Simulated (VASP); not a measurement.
# TiO2 (Pbcn) in VASP: further runs

Runs on TiO2. Level: PBE0. Tasks: single point.

Program: VASP 6.6.1. These are calculated values, not measurements. Logs are shortened: lines on timing, memory, paths and dates and some standing lists are left out, and cuts for length are marked.

### Step 1. The cell of the first run

Symmetry: Pbcn, No. 60, orthorhombic system. The conventional cell has a = 4.538 Å, b = 5.495 Å, c = 4.879 Å, α = 90.00°, β = 90.00°, γ = 90.00°. Ti (site symmetry 2) has 6 O at 1.86 to 2.11 Å within 2.5 Å. Within 3.0 Å of O (site symmetry 1) lie 3 Ti at 1.86 to 2.11 Å and 12 O at 2.58 to 2.96 Å.

### Step 2. Single point, PBE0

Contents of POSCAR:

```
TiO2
1.0
   -4.5384614900      5.4951484400      4.8790997400
    4.5384614900     -5.4951484400      4.8790997400
    4.5384614900      5.4951484400     -4.8790997400
Ti O
16 32
Direct
    0.2146223544      0.1250000000      0.5896223544
    0.2146223544      0.6250000000      0.0896223544
    0.7146223544      0.1250000000      0.0896223544
    0.7146223544      0.6250000000      0.5896223544
    0.0353776456      0.1250000000      0.9103776456
    0.0353776456      0.6250000000      0.4103776456
    0.5353776456      0.1250000000      0.4103776456
    0.5353776456      0.6250000000      0.9103776456
    0.2853776456      0.3750000000      0.4103776456
    0.2853776456      0.8750000000      0.9103776456
    0.7853776456      0.3750000000      0.9103776456
    0.7853776456      0.8750000000      0.4103776456
    0.4646223544      0.3750000000      0.0896223544
    0.4646223544      0.8750000000      0.5896223544
    0.9646223544      0.3750000000      0.5896223544
    0.9646223544      0.8750000000      0.0896223544
    0.3478934056      0.4049671527      0.6738771642
    0.3478934056      0.9049671527      0.1738771642
    0.8478934056      0.4049671527      0.1738771642
    0.8478934056      0.9049671527      0.6738771642
    0.4021065944      0.0759837586      0.5570737471
    0.4021065944      0.5759837586      0.0570737471
    0.9021065944      0.0759837586      0.0570737471
    0.9021065944      0.5759837586      0.5570737471
    0.2310899885      0.1740162414      0.8261228358
    0.2310899885      0.6740162414      0.3261228358
    0.7310899885      0.1740162414      0.3261228358
    0.7310899885      0.6740162414      0.8261228358
    0.0189100115      0.3450328473      0.9429262529
    0.0189100115      0.8450328473      0.4429262529
    0.5189100115      0.3450328473      0.4429262529
    0.5189100115      0.8450328473      0.9429262529
    0.4810899885      0.1549671527      0.0570737471
    0.4810899885      0.6549671527      0.5570737471
    0.9810899885      0.1549671527      0.5570737471
    0.9810899885      0.6549671527      0.0570737471
    0.2689100115      0.3259837586      0.1738771642
    0.2689100115      0.8259837586      0.6738771642
    0.7689100115      0.3259837586      0.6738771642
    0.7689100115      0.8259837586      0.1738771642
    0.0978934056      0.4240162414      0.4429262529
    0.0978934056      0.9240162414      0.9429262529
    0.5978934056      0.4240162414      0.9429262529
    0.5978934056      0.9240162414      0.4429262529
    0.1521065944      0.0950328473      0.3261228358
    0.1521065944      0.5950328473      0.8261228358
    0.6521065944      0.0950328473      0.8261228358
    0.6521065944      0.5950328473      0.3261228358
```

Contents of INCAR.step1:

```
PREC = Accurate ; ENCUT = 520
EDIFF = 1E-5 ; ISMEAR = 0
SIGMA = 0.01 ; LREAL = Auto
LASPH = True ; NELM = 80
ALGO = Normal ; ISIF = 2
LWAVE = True ; LCHARG = False
GGA = PE ; NBANDS = 222
LUSENCCL = False
```

Contents of INCAR.step2:

```
PREC = Accurate ; ENCUT = 520
EDIFF = 1E-7 ; ISMEAR = 0
SIGMA = 0.01 ; LREAL = Auto
LASPH = True ; NELM = 80
ALGO = Normal ; ISIF = 2
LWAVE = False ; LCHARG = False
GGA = PE ; LHFCALC = True
AEXX = 0.25 ; PRECFOCK = Fast
ISTART = 1 ; NBANDS = 222
LUSENCCL = False
```

Contents of KPOINTS:

```
regular mesh
0
Gamma
  1 1 1
```

Potentials or basis: VASP PAW PBE potentials, release 64 (Ti_sv, O).

Started as:

```bash
$ cat potpaw_PBE.64/Ti_sv/POTCAR potpaw_PBE.64/O/POTCAR > POTCAR
$ cp INCAR.step1 INCAR
$ mpirun -np 1 vasp_gam > vasp.out
$ cp INCAR.step2 INCAR
$ mpirun -np 1 vasp_gam > vasp.out
```

OUTCAR:

```text
PREC = Accurate
   ENCUT = 520
   EDIFF = 1E-7
   ISMEAR = 0
   LREAL = Auto
   LASPH = True
   NELM = 80
   ISIF = 2
   GGA = PE
   LHFCALC = True
   AEXX = 0.25
   PRECFOCK = Fast
   ISTART = 1

 ion  position               nearest neighbor table
   1  0.215  0.125  0.590-  25 1.86  21 1.86  17 1.95  30 1.95  45 2.11  35 2.11
   2  0.215  0.625  0.090-  26 1.86  22 1.86  18 1.95  29 1.95  46 2.11  36 2.11
   3  0.715  0.125  0.090-  27 1.86  23 1.86  19 1.95  32 1.95  47 2.11  33 2.11
   4  0.715  0.625  0.590-  28 1.86  24 1.86  20 1.95  31 1.95  48 2.11  34 2.11
   5  0.035  0.125  0.910-  29 1.86  20 1.86  23 1.95  25 1.95  37 2.11  42 2.11
   6  0.035  0.625  0.410-  30 1.86  19 1.86  24 1.95  26 1.95  38 2.11  41 2.11
[... 8 lines left out ...]
  15  0.965  0.375  0.590-  35 1.86  46 1.86  41 1.95  39 1.95  27 2.11  24 2.11
  16  0.965  0.875  0.090-  36 1.86  45 1.86  42 1.95  40 1.95  28 2.11  23 2.11
  17  0.348  0.405  0.674-   8 1.86   1 1.95   9 2.11
  18  0.348  0.905  0.174-   7 1.86   2 1.95  10 2.11
  19  0.848  0.405  0.174-   6 1.86   3 1.95  11 2.11
  20  0.848  0.905  0.674-   5 1.86   4 1.95  12 2.11
  21  0.402  0.076  0.557-   1 1.86   7 1.95  14 2.11
  22  0.402  0.576  0.057-   2 1.86   8 1.95  13 2.11
[... 24 lines left out ...]
  47  0.652  0.095  0.826-  14 1.86  11 1.95   3 2.11
  48  0.652  0.595  0.326-  13 1.86  12 1.95   4 2.11

  LATTYP: Found a body centered orthorhombic cell.
 ALAT       =     9.0769229800
 B/A-ratio  =     1.0750558864
 C/A-ratio  =     1.2107954319

  Lattice vectors:

 A1 = (  -4.5384614900,  -5.4951484400,   4.8790997400)
 A2 = (   4.5384614900,  -5.4951484400,  -4.8790997400)
 A3 = (   4.5384614900,   5.4951484400,   4.8790997400)

Analysis of symmetry for initial positions (statically):
=====================================================================
 Subroutine PRICEL returns following result:

  LATTYP: Found a simple orthorhombic cell.
 ALAT       =     4.5384614900
 B/A-ratio  =     1.0750558864
 C/A-ratio  =     1.2107954319

  Lattice vectors:

 A1 = (   4.5384614900,   0.0000000000,   0.0000000000)
 A2 = (   0.0000000000,   0.0000000000,  -4.8790997400)
 A3 = (   0.0000000000,   5.4951484400,   0.0000000000)

   4 primitive cells build up your supercell.

 Routine SETGRP: Setting up the symmetry group for a
 body centered orthorhombic supercell.

 Subroutine GETGRP returns: Found  8 space group operations
 (whereof  2 operations were pure point group operations)
 out of a pool of  8 trial point group operations.

The static configuration has the point symmetry S_2 .
 The point group associated with its full space group is D_2h.

Analysis of symmetry for dynamics (positions and initial velocities):
=====================================================================
 Subroutine PRICEL returns following result:

  LATTYP: Found a simple orthorhombic cell.
 ALAT       =     4.5384614900
 B/A-ratio  =     1.0750558864
 C/A-ratio  =     1.2107954319

  Lattice vectors:

 A1 = (   4.5384614900,   0.0000000000,   0.0000000000)
 A2 = (   0.0000000000,   0.0000000000,  -4.8790997400)
 A3 = (   0.0000000000,   5.4951484400,   0.0000000000)

   4 primitive cells build up your supercell.

 Routine SETGRP: Setting up the symmetry group for a
 body centered orthorhombic supercell.

 Subroutine GETGRP returns: Found  8 space group operations
 (whereof  2 operations were pure point group operations)
 out of a pool of  8 trial point group operations.

The dynamic configuration has the point symmetry S_2 .
 The point group associated with its full space group is D_2h.

 Subroutine INISYM returns: Found  8 space group operations
 (whereof  2 operations are pure point group operations),
 and found     4 'primitive' translations

----------------------------------------------------------------------------------------

                                     Primitive cell

  volume of cell :     121.6824

  direct lattice vectors                    reciprocal lattice vectors
[... 42 lines left out ...]
   IMIX   =      1    mixing-type and parameters
     AMIX     =   0.40;   BMIX     =  1.00
     AMIX_MAG =   1.60;   BMIX_MAG =  1.00
  volume/ion in A,a.u.               =      10.14        68.43
  Fermi-wavevector in a.u.,A,eV,Ry     =   1.512711  2.858609 31.134140  2.288295
  Thomas-Fermi vector in A             =   2.622599
   LORBIT       =      0    0 simple, 1 ext, 2 COOP (PROOUT), +10 PAW based schemes
   GGA     = PE    functional components
   LHFCALC =     T    Hartree Fock is set to
   PRECFOCK=fast      Normal, Fast or Accurate (Low or Medium for compatibility)
   ENCUT4O =  -1.0   cutoff for four orbital integrals eV
   NKREDX  =     1    reduce k-point grid by
   NKREDY  =     1    reduce k-point grid by
   NKREDZ  =     1    reduce k-point grid by
   AEXX    =    0.2500 exact exchange contribution
   HFSCREEN=    0.0000 screening length (either q_TF or 0.3 A-1)
   HFSCREENC=   0.0000 screening length for correlation (either q_TF or 0.3 A-1)
   ENCUTFOCK=  -1.0 apply spherical cutoff to Coloumb kernel
   IVDW    =     0    specifies the selected vdW correction
   LEPSILON=     F    determine dielectric tensor
   LRPA    =     F    only Hartree local field effects (RPA)
 non-spin polarized calculation
 Gauss-broadening in eV      SIGMA  =   0.01
  energy-cutoff  :      520.00
  volume of cell :      486.73
 maximum number of plane-waves:      6546
  NGX = 36; NGY = 36; NGZ = 36

 number of electron     384.0000008 magnetization

 Free energy of the ion-electron system (eV)
  ---------------------------------------------------
  ext. energy  EPLUGINS =         0.00000000
  ---------------------------------------------------
  free energy    TOTEN  =      -567.19346584 eV

  energy without entropy =     -567.19346584  energy(sigma->0) =     -567.19346584

 E-fermi :   3.5205     XC(G=0):  -9.1190

 val. band max:        3.3007918765   @ k =   0.0000   0.0000   0.0000
 cond. band min:       8.4827591423   @ k =   0.0000   0.0000   0.0000
 fundamental gap:      5.1819672658
 Fermi energy:         3.5204538206

 k-point     1 :       0.0000    0.0000    0.0000
  band No.  band energies     occupation
      1     -57.3237      2.00000
      2     -57.3106      2.00000
      3     -57.3106      2.00000
      4     -57.3006      2.00000
      5     -57.3006      2.00000
      6     -57.3006      2.00000
[... 196 lines left out ...]
    203       8.8222      0.00000
    204       8.8222      0.00000
 [bands above 204 left out]

------------------------ aborting loop because EDIFF is reached ----------------------------------------

  FORCE on cell =-STRESS in cart. coord.  units (eV):
  Direction    XX          YY          ZZ          XY          YZ          ZX
  --------------------------------------------------------------------------------------
  -------------------------------------------------------------------------------------
  Total       -4.1281470     -0.3313403     -3.3219094      0.0000000      0.0000000      0.0000000
  in kB      -13.5887018     -1.0906794    -10.9347937      0.0000000      0.0000000      0.0000000
  external PRESSURE =      -8.5380583 kB  Pullay stress =       0.0000000 kB

 VOLUME and BASIS-vectors are now :
 -----------------------------------------------------------------------------
  energy-cutoff  :      520.00
  volume of cell :      486.73
      direct lattice vectors                 reciprocal lattice vectors
    -4.538461490  5.495148440  4.879099740     0.000000000  0.090989353  0.102477921
     4.538461490 -5.495148440  4.879099740     0.110169493  0.000000000  0.102477921
     4.538461490  5.495148440 -4.879099740     0.110169493  0.090989353  0.000000000

 POSITION                                       TOTAL-FORCE (eV/Angst)
 -----------------------------------------------------------------------------------
      2.26923      3.73255     -1.21977         0.000000     -0.081774     -0.000000
      2.26923     -1.76260      3.65932         0.000000     -0.081774     -0.000000
     -2.26923      3.73255      3.65932         0.000000     -0.081774     -0.000000
      2.26923      3.73255      3.65932         0.000000     -0.081774     -0.000000
      4.53846      4.51017     -3.65932        -0.000000      0.081774     -0.000000
      4.53846     -0.98498      1.21977        -0.000000      0.081774     -0.000000
[... 40 lines left out ...]
      1.22107      7.60087     -0.38537         0.027027      0.045399      0.025010
      1.22107      2.10572      4.49373         0.027027      0.045399      0.025010
 -----------------------------------------------------------------------------------
    total drift:                               -0.000004      0.000002     -0.000003

  FREE ENERGIE OF THE ION-ELECTRON SYSTEM (eV)
  ---------------------------------------------------
  free  energy   TOTEN  =      -567.1934658373 eV

  energy  without entropy=     -567.1934658373  energy(sigma->0) =     -567.19346584
```

Run time: 1.9 min. Hardware: 1 × NVIDIA H100 80GB with 1 thread of Intel Xeon Platinum 8481C at 2.70GHz (Sapphire Rapids), shared host; peak memory 1.4 GiB.

Results:

- Free energy: -567.1935 eV
- Pressure: -0.9 GPa
- Largest force: 0.082 eV/Å
- Band gap on the k mesh: 5.18 eV

Forces in eV/Å, atoms in the order of the input:
```
Ti   0.000 -0.082  0.000
Ti   0.000 -0.082  0.000
Ti   0.000 -0.082  0.000
Ti   0.000 -0.082  0.000
Ti   0.000  0.082  0.000
Ti   0.000  0.082  0.000
Ti   0.000  0.082  0.000
Ti   0.000  0.082  0.000
Ti   0.000  0.082  0.000
Ti   0.000  0.082  0.000
Ti   0.000  0.082  0.000
Ti   0.000  0.082  0.000
Ti   0.000 -0.082  0.000
Ti   0.000 -0.082  0.000
Ti   0.000 -0.082  0.000
Ti   0.000 -0.082  0.000
O   -0.027 -0.045 -0.025
O   -0.027 -0.045 -0.025
O   -0.027 -0.045 -0.025
O   -0.027 -0.045 -0.025
O   -0.027  0.045  0.025
O   -0.027  0.045  0.025
O   -0.027  0.045  0.025
O   -0.027  0.045  0.025
O    0.027  0.045 -0.025
O    0.027  0.045 -0.025
O    0.027  0.045 -0.025
O    0.027  0.045 -0.025
O    0.027 -0.045  0.025
O    0.027 -0.045  0.025
O    0.027 -0.045  0.025
O    0.027 -0.045  0.025
O   -0.027  0.045 -0.025
O   -0.027  0.045 -0.025
O   -0.027  0.045 -0.025
O   -0.027  0.045 -0.025
O   -0.027 -0.045  0.025
O   -0.027 -0.045  0.025
O   -0.027 -0.045  0.025
O   -0.027 -0.045  0.025
O    0.027 -0.045 -0.025
O    0.027 -0.045 -0.025
O    0.027 -0.045 -0.025
O    0.027 -0.045 -0.025
O    0.027  0.045  0.025
O    0.027  0.045  0.025
O    0.027  0.045  0.025
O    0.027  0.045  0.025
```

Caveat: the k points lie up to 0.90 Å⁻¹ apart; the PAW data sets were made with another functional, which shifts forces and pressure a little. A k mesh can miss the band edges.

### Step 3. Single point, PBE0

Contents of POSCAR:

```
TiO2
1.0
   -4.5384614900      5.4951484400      4.8790997400
    4.5384614900     -5.4951484400      4.8790997400
    4.5384614900      5.4951484400     -4.8790997400
Ti O
16 32
Direct
    0.2125940000      0.1250000000      0.5875940000
    0.2125940000      0.6250000000      0.0875940000
    0.7125940000      0.1250000000      0.0875940000
    0.7125940000      0.6250000000      0.5875940000
    0.0374060000      0.1250000000      0.9124060000
    0.0374060000      0.6250000000      0.4124060000
    0.5374060000      0.1250000000      0.4124060000
    0.5374060000      0.6250000000      0.9124060000
    0.2874060000      0.3750000000      0.4124060000
    0.2874060000      0.8750000000      0.9124060000
    0.7874060000      0.3750000000      0.9124060000
    0.7874060000      0.8750000000      0.4124060000
    0.4625940000      0.3750000000      0.0875940000
    0.4625940000      0.8750000000      0.5875940000
    0.9625940000      0.3750000000      0.5875940000
    0.9625940000      0.8750000000      0.0875940000
    0.3496850000      0.4047940000      0.6732840000
    0.3496850000      0.9047940000      0.1732840000
    0.8496850000      0.4047940000      0.1732840000
    0.8496850000      0.9047940000      0.6732840000
    0.4003150000      0.0735990000      0.5551090000
    0.4003150000      0.5735990000      0.0551090000
    0.9003150000      0.0735990000      0.0551090000
    0.9003150000      0.5735990000      0.5551090000
    0.2315100000      0.1764010000      0.8267160000
    0.2315100000      0.6764010000      0.3267160000
    0.7315100000      0.1764010000      0.3267160000
    0.7315100000      0.6764010000      0.8267160000
    0.0184900000      0.3452060000      0.9448910000
    0.0184900000      0.8452060000      0.4448910000
    0.5184900000      0.3452060000      0.4448910000
    0.5184900000      0.8452060000      0.9448910000
    0.4815100000      0.1547940000      0.0551090000
    0.4815100000      0.6547940000      0.5551090000
    0.9815100000      0.1547940000      0.5551090000
    0.9815100000      0.6547940000      0.0551090000
    0.2684900000      0.3235990000      0.1732840000
    0.2684900000      0.8235990000      0.6732840000
    0.7684900000      0.3235990000      0.6732840000
    0.7684900000      0.8235990000      0.1732840000
    0.0996850000      0.4264010000      0.4448910000
    0.0996850000      0.9264010000      0.9448910000
    0.5996850000      0.4264010000      0.9448910000
    0.5996850000      0.9264010000      0.4448910000
    0.1503150000      0.0952060000      0.3267160000
    0.1503150000      0.5952060000      0.8267160000
    0.6503150000      0.0952060000      0.8267160000
    0.6503150000      0.5952060000      0.3267160000
```

Contents of INCAR.step1:

```
ALGO = Normal
EDIFF = 1E-5
ENCUT = 520
GGA = PE
ISIF = 2
ISMEAR = 0
LASPH = True
LCHARG = False
LREAL = Auto
LUSENCCL = False
LWAVE = True
NBANDS = 222
NELM = 80
PREC = Accurate
SIGMA = 0.01
```

Contents of INCAR.step2:

```
AEXX = 0.25
ALGO = Normal
EDIFF = 1E-6
ENCUT = 520
GGA = PE
ISIF = 2
ISMEAR = 0
ISTART = 1
LASPH = True
LCHARG = False
LHFCALC = True
LREAL = Auto
LUSENCCL = False
LWAVE = False
NBANDS = 222
NELM = 80
PREC = Accurate
PRECFOCK = Fast
SIGMA = 0.01
```

Contents of KPOINTS:

```
k-points
0
Gamma
  1 1 1
```

Potentials or basis: VASP PAW PBE potentials, release 64 (Ti_sv, O).

Started as:

```bash
$ cat potpaw_PBE.64/Ti_sv/POTCAR potpaw_PBE.64/O/POTCAR > POTCAR
$ cp INCAR.step1 INCAR
$ mpirun -np 1 vasp_gam > vasp.out
$ cp INCAR.step2 INCAR
$ mpirun -np 1 vasp_gam > vasp.out
```

Wall time 3.4 min (1 × NVIDIA H100 80GB with 1 thread of Intel Xeon Platinum 8481C at 2.70GHz (Sapphire Rapids), shared host); peak memory 1.4 GiB.

The run converged. Its results:

| Item | Value |
| --- | --- |
| Free energy | -567.1624 eV |
| Pressure | -0.7 GPa |
| Largest force | 0.107 eV/Å |
| Band gap on the k mesh | 5.14 eV |

Forces in eV/Å, atoms in the order of the input:
```
Ti   0.000  0.077  0.000
Ti   0.000  0.077  0.000
Ti   0.000  0.077  0.000
Ti   0.000  0.077  0.000
Ti   0.000 -0.077  0.000
Ti   0.000 -0.077  0.000
Ti   0.000 -0.077  0.000
Ti   0.000 -0.077  0.000
Ti   0.000 -0.077  0.000
Ti   0.000 -0.077  0.000
Ti   0.000 -0.077  0.000
Ti   0.000 -0.077  0.000
Ti   0.000  0.077  0.000
Ti   0.000  0.077  0.000
Ti   0.000  0.077  0.000
Ti   0.000  0.077  0.000
O    0.094 -0.010 -0.049
O    0.094 -0.010 -0.049
O    0.094 -0.010 -0.049
O    0.094 -0.010 -0.049
O    0.094  0.010  0.049
O    0.094  0.010  0.049
O    0.094  0.010  0.049
O    0.094  0.010  0.049
O   -0.094  0.010 -0.049
O   -0.094  0.010 -0.049
O   -0.094  0.010 -0.049
O   -0.094  0.010 -0.049
O   -0.094 -0.010  0.049
O   -0.094 -0.010  0.049
O   -0.094 -0.010  0.049
O   -0.094 -0.010  0.049
O    0.094  0.010 -0.049
O    0.094  0.010 -0.049
O    0.094  0.010 -0.049
O    0.094  0.010 -0.049
O    0.094 -0.010  0.049
O    0.094 -0.010  0.049
O    0.094 -0.010  0.049
O    0.094 -0.010  0.049
O   -0.094 -0.010 -0.049
O   -0.094 -0.010 -0.049
O   -0.094 -0.010 -0.049
O   -0.094 -0.010 -0.049
O   -0.094  0.010  0.049
O   -0.094  0.010  0.049
O   -0.094  0.010  0.049
O   -0.094  0.010  0.049
```

Stress tensor (GPa, compression positive):
```
-1.36  0.00  0.00
 0.00 -0.38  0.00
 0.00  0.00 -0.43
```

Levels at points of the mesh, in eV from the valence-band top:
```
           k point  band 190  band 191  band 192  band 193  band 194  band 195
(0.00, 0.00, 0.00)     -0.40     -0.03      0.00      5.14      5.15      5.31
```

Caveat: the k points lie up to 0.90 Å⁻¹ apart; the PAW data sets were made with another functional, which shifts forces and pressure a little.
